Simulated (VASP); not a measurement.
# TiSeS (P1) in VASP: relaxation of the atoms with PBEsol

Aim: the relaxation of the atoms of TiSeS with PBEsol.

Program: VASP 6.6.1. These are calculated values, not measurements. Logs are shortened: lines on timing, memory, paths and dates and some standing lists are left out, and cuts for length are marked.

### Step 1. The cell of the first run

The typed cell holds 3 atoms: a = 3.524 Å, b = 3.528 Å, c = 6.101 Å, α = 89.67°, β = 89.89°, γ = 120.84°.

The cell comes from a database or a generator and needn't be the stable form of this composition.

### Step 2. Relaxation of the atoms, PBEsol (cell sheared at random, sigma 0.01, atoms nudged by 0.01 Å)

Input file INCAR:

```
PREC = Accurate
ENCUT = 520
EDIFF = 1E-6
ISMEAR = 0
SIGMA = 0.05
LREAL = False
LASPH = True
NELM = 80
ALGO = Normal
ISIF = 2
LWAVE = False
LCHARG = False
GGA = PS
IBRION = 2
NSW = 60
EDIFFG = -0.005
```

Input file KPOINTS:

```
Automatic mesh
0
Gamma
  9 9 5
```

Input file POSCAR:

```
TiSeS
1.0
    3.5242068100     -0.0267084300      0.0034126200
   -1.7852335800      3.0425357800      0.0101671900
    0.0060478300      0.0242974100      6.1013148000
Ti Se S
1 1 1
Direct
    0.3341464300      0.6663887300      0.9871047800
    0.6663486200      0.3323061700      0.2437572400
    0.9995049500      0.0013051000      0.7691389600
```

Potentials or basis: VASP PAW PBE potentials, release 64 (Ti_sv, Se, S).

Command:

```console
$ cat potpaw_PBE.64/Ti_sv/POTCAR potpaw_PBE.64/Se/POTCAR potpaw_PBE.64/S/POTCAR > POTCAR
$ mpirun -np 1 vasp_std > vasp.out
```

OUTCAR:

```text
PREC = Accurate
   ENCUT = 520
   EDIFF = 1E-6
   ISMEAR = 0
   LREAL = False
   LASPH = True
   NELM = 80
   ISIF = 2
   GGA = PS
   IBRION = 2
   NSW = 60
   EDIFFG = -0.005

 ion  position               nearest neighbor table
   1  0.334  0.666  0.987-   3 2.41   3 2.42   3 2.44   2 2.55   2 2.56   2 2.57
   2  0.666  0.332  0.244-   1 2.55   1 2.56   1 2.57
   3  1.000  0.001  0.769-   1 2.41   1 2.42   1 2.44

  LATTYP: Found a triclinic cell.
 ALAT       =     3.4812967284
 B/A-ratio  =     1.0123554358
 C/A-ratio  =     1.7526130788
 COS(alpha) =     0.0019293181
 COS(beta)  =     0.0078457287
 COS(gamma) =     0.4929429421

  Lattice vectors:

 A1 = (  -1.7389732300,  -3.0158273500,  -0.0135798100)
 A2 = (  -3.5242068100,   0.0267084300,  -0.0034126200)
 A3 = (  -0.0060478300,  -0.0242974100,  -6.1013148000)

Analysis of symmetry for initial positions (statically):
=====================================================================
 Subroutine PRICEL returns:
 Original cell was already a primitive cell.

 Routine SETGRP: Setting up the symmetry group for a
 triclinic supercell.

 Subroutine GETGRP returns: Found  1 space group operations
 (whereof  1 operations were pure point group operations)
 out of a pool of  2 trial point group operations.

The static configuration has the point symmetry C_1 .

Analysis of symmetry for dynamics (positions and initial velocities):
=====================================================================
 Subroutine PRICEL returns:
 Original cell was already a primitive cell.

 Routine SETGRP: Setting up the symmetry group for a
 triclinic supercell.

 Subroutine GETGRP returns: Found  1 space group operations
 (whereof  1 operations were pure point group operations)
 out of a pool of  2 trial point group operations.

The dynamic configuration has the point symmetry C_1 .

 Subroutine INISYM returns: Found  1 space group operations
 (whereof  1 operations are pure point group operations),
 and found     1 'primitive' translations

----------------------------------------------------------------------------------------

                                     Primitive cell

  volume of cell :      65.1295

  direct lattice vectors                    reciprocal lattice vectors
     3.524206810 -0.026708430  0.003412620     0.285020159  0.167241157 -0.000948530
    -1.785233580  3.042535780  0.010167190     0.002503312  0.330146451 -0.001317231
     0.006047830  0.024297410  6.101314800    -0.000163591 -0.000643696  0.163901825

  length of vectors
     3.524309667  3.527631823  6.101366177     0.330464817  0.330158569  0.163903170

  position of ions in fractional coordinates (direct lattice)
     0.334146430  0.666388730  0.987104780
     0.666348620  0.332306170  0.243757240
     0.999504950  0.001305100  0.769138960

  ion indices of the primitive-cell ions
   primitive index   ion index
                 1           1
                 2           2
                 3           3

----------------------------------------------------------------------------------------

 KPOINTS: Automatic mesh

Automatic generation of k-mesh.
 Grid dimensions read from file:
 generate k-points for:    9    9    5

 Generating k-lattice:

  Cartesian coordinates                     Fractional coordinates (reciprocal lattice)
     0.031668907  0.018582351 -0.000105392     0.111111111  0.000000000  0.000000000
     0.000278146  0.036682939 -0.000146359     0.000000000  0.111111111  0.000000000
    -0.000032718 -0.000128739  0.032780365     0.000000000  0.000000000  0.200000000

  Length of vectors
     0.036718313  0.036684285  0.032780634

  Shift w.r.t. Gamma in fractional coordinates (k-lattice)
     0.000000000  0.000000000  0.000000000

 Subroutine IBZKPT returns following result:
 ===========================================

 Found    203 irreducible k-points:

 Following reciprocal coordinates:
            Coordinates               Weight
  0.000000  0.000000  0.000000      1.000000
  0.111111  0.000000 -0.000000      2.000000
  0.222222  0.000000 -0.000000      2.000000
  0.333333 -0.000000 -0.000000      2.000000
  0.444444  0.000000 -0.000000      2.000000
  0.000000  0.111111 -0.000000      2.000000
[... 16 lines left out ...]
 -0.111111  0.222222 -0.000000      2.000000
  0.000000  0.333333 -0.000000      2.000000
 [... further k-points ...]
   k-points           NKPTS =    203   k-points in BZ     NKDIM =    203   number of bands    NBANDS=     16
   number of dos      NEDOS =    301   number of ions     NIONS =      3
   total plane-waves  NPLWV =  37632
   dimension x,y,z NGX =    28 NGY =   28 NGZ =   48
   dimension x,y,z NGXF=    56 NGYF=   56 NGZF=   96
   ions per type =               1   1   1
   NGX,Y,Z   is equivalent  to a cutoff of  13.21, 13.20, 13.08 a.u.
   NGXF,Y,Z  is equivalent  to a cutoff of  26.42, 26.39, 26.16 a.u.
 SYSTEM =  unknown system
   PREC   = accura    normal or accurate (medium, high low for compatibility)
   ISTART =      0    job   : 0-new  1-cont  2-samecut
   ICHARG =      2    charge: 1-file 2-atom 10-const
   ISPIN  =      1    spin polarized calculation?
   LNONCOLLINEAR =      F non collinear calculations
   LSORBIT =      F    spin-orbit coupling
   LASPH  =      T    aspherical Exc in radial PAW
   ENCUT  =  520.0 eV  38.22 Ry    6.18 a.u.   6.55  6.56 11.34*2*pi/ulx,y,z
   NELM   =     80;   NELMIN=  2; NELMDL= -5     # of ELM steps
   EDIFF  = 0.1E-05   stopping-criterion for ELM
   LREAL  =      F    real-space projection
   EDIFFG = -.5E-02   stopping-criterion for IOM
   NSW    =     60    number of steps for IOM
   IBRION =      2    ionic relax: 0-MD 1-quasi-New 2-CG
   NFREE  =      1    steps in history (QN), initial steepest desc. (CG)
   ISIF   =      2    stress and relaxation
   ISYM   =      2    0-nonsym 1-usesym 2-fastsym
   POTIM  = 0.5000    time-step for ionic-motion
   TEBEG  =    0.0;   TEEND  =   0.0 temperature during run
   PSTRESS=    0.0 pullay stress
   NELECT =      24.0000    total number of electrons
   NUPDOWN=      -1.0000    fix difference up-down
   EMIN   =  10.00;   EMAX   =-10.00  energy-range for DOS
   EFERMI =   0.00;   METHOD = LEGACY
   ISMEAR =     0;   SIGMA  =   0.05  broadening in eV -4-tet -1-fermi 0-gaus
   EFERMI_NEDOS =   21; number of points for ismear=-14 and -15
   IALGO  =     38    algorithm
   IMIX   =      4    mixing-type and parameters
     AMIX     =   0.40;   BMIX     =  1.00
     AMIX_MAG =   1.60;   BMIX_MAG =  1.00
  volume/ion in A,a.u.               =      21.71       146.51
  Fermi-wavevector in a.u.,A,eV,Ry     =   1.173688  2.217949 18.742617  1.377543
  Thomas-Fermi vector in A             =   2.310097
   LORBIT       =      0    0 simple, 1 ext, 2 COOP (PROOUT), +10 PAW based schemes
   GGA     = PS    functional components
   LHFCALC =     F    Hartree Fock is set to
   AEXX    =    0.0000 exact exchange contribution
   IVDW    =     0    specifies the selected vdW correction
   LEPSILON=     F    determine dielectric tensor
   LRPA    =     F    only Hartree local field effects (RPA)
 conjugate gradient relaxation of ions
 non-spin polarized calculation
 Gauss-broadening in eV      SIGMA  =   0.05
  energy-cutoff  :      520.00
  volume of cell :       65.13
 maximum number of plane-waves:      1785
 NGX is ok and might be reduce to    28
   NGX = 13   NGY = 13   NGZ = 23

--------------------------------------- Ionic step        1  -------------------------------------------

 number of electron      24.0000000 magnetization

 Free energy of the ion-electron system (eV)
  ---------------------------------------------------
  ext. energy  EPLUGINS =         0.00000000
  ---------------------------------------------------
  free energy    TOTEN  =       -20.25407752 eV

  energy without entropy =      -20.25323990  energy(sigma->0) =      -20.25365871

------------------------ aborting loop because EDIFF is reached ----------------------------------------

  FORCE on cell =-STRESS in cart. coord.  units (eV):
  Direction    XX          YY          ZZ          XY          YZ          ZX
  --------------------------------------------------------------------------------------
  -------------------------------------------------------------------------------------
  Total       -1.8402338     -1.6189070     -0.2750782      0.3319693     -0.0982621     -0.1965380
  in kB      -45.2695124    -39.8249008     -6.7668887      8.1664026     -2.4172357     -4.8348090
  external PRESSURE =     -30.6204340 kB  Pullay stress =       0.0000000 kB
[... 207 lines left out ...]
  energy  without entropy=      -20.2582939735  energy(sigma->0) =      -20.25872520

--------------------------------------- Ionic step        7  -------------------------------------------

 number of electron      23.9999997 magnetization

 Free energy of the ion-electron system (eV)
  ---------------------------------------------------
  ext. energy  EPLUGINS =         0.00000000
  ---------------------------------------------------
  free energy    TOTEN  =       -20.25916158 eV

  energy without entropy =      -20.25829989  energy(sigma->0) =      -20.25873073

 E-fermi :   4.4671     XC(G=0):  -9.8456

 val. band max:        4.4437692331   @ k =  -0.4444   0.4444   0.4000
 cond. band min:       4.4717234420   @ k =  -0.0000  -0.4444   0.4000
 fundamental gap:      0.0279542089
 Fermi energy:         4.4670965659

 k-point     1 :       0.0000    0.0000    0.0000
  band No.  band energies     occupation
      1     -53.0606      2.00000
      2     -29.3873      2.00000
      3     -29.3689      2.00000
      4     -29.3636      2.00000
      5      -9.3591      2.00000
      6      -7.9606      2.00000
[... 8 lines left out ...]
     15       5.3466      0.00000
     16       7.8467      0.00000
[... 420 lines left out ...]
  band No.  band energies     occupation
      1     -53.0541      2.00000
      2     -29.4424      2.00000
      3     -29.3895      2.00000
      4     -29.3657      2.00000
      5      -8.3537      2.00000
      6      -7.7206      2.00000
[... 8 lines left out ...]
     15       5.9743      0.00000
     16       7.7039      0.00000

 [... further k-points ...]
[... 5 lines left out ...]
  --------------------------------------------------------------------------------------
  -------------------------------------------------------------------------------------
  Total       -1.8494783     -1.5866706     -0.3350679      0.2745441     -0.0210629     -0.0101763
  in kB      -45.4969251    -39.0318912     -8.2426270      6.7537490     -0.5181454     -0.2503353
  external PRESSURE =     -30.9238144 kB  Pullay stress =       0.0000000 kB
[... 18 lines left out ...]
  FREE ENERGIE OF THE ION-ELECTRON SYSTEM (eV)
  ---------------------------------------------------
  free  energy   TOTEN  =       -20.2591615782 eV

  energy  without entropy=      -20.2582998906  energy(sigma->0) =      -20.25873073

 reached required accuracy - stopping structural energy minimisation
```

Run time: 6.6 min. Hardware: 1 thread of Intel Xeon 6975P-C (Granite Rapids), shared host; peak memory 0.39 GiB.

Results:

- Free energy: -20.2592 eV
- Energy gained by relaxing: 1.7 meV/atom
- Ionic steps: 7
- Pressure after relaxing: -3.1 GPa
- Largest force after relaxing: 0.004 eV/Å
- Band gap on the k mesh: none (metal or under the smearing width)

Forces on the atoms (eV/Å):
```
Ti   0.000  0.000 -0.004
Se   0.000 -0.001  0.002
S    0.000  0.001  0.002
```

Stress tensor (GPa, compression positive):
```
-4.55  0.68 -0.03
 0.68 -3.90 -0.05
-0.03 -0.05 -0.82
```

Step by step:
```
step  energy change (eV)  largest force (eV/Å)  pressure (GPa)
   1              0.0000                0.3150           -3.06
   2             -0.0045                0.0688           -3.11
   3             -0.0046                0.0621           -3.11
   4             -0.0049                0.0390           -3.10
   5             -0.0051                0.0084           -3.08
   6             -0.0051                0.0053           -3.10
   7             -0.0051                0.0038           -3.09
```

Final structure:
```yaml
crystal:
  lattice:
    - [3.52421, -0.02671, 0.00341]
    - [-1.78523, 3.04254, 0.01017]
    - [0.00605, 0.02430, 6.10131]
  atoms:
    - { symbol: Ti, position: [0.33303, 0.66723, 0.98432] }
    - { symbol: Se, position: [0.66306, 0.33028, 0.24520] }
    - { symbol: S, position: [0.00392, 0.00249, 0.77048] }
```

Caveat: the PAW data sets were made with another functional, which shifts forces and pressure a little.
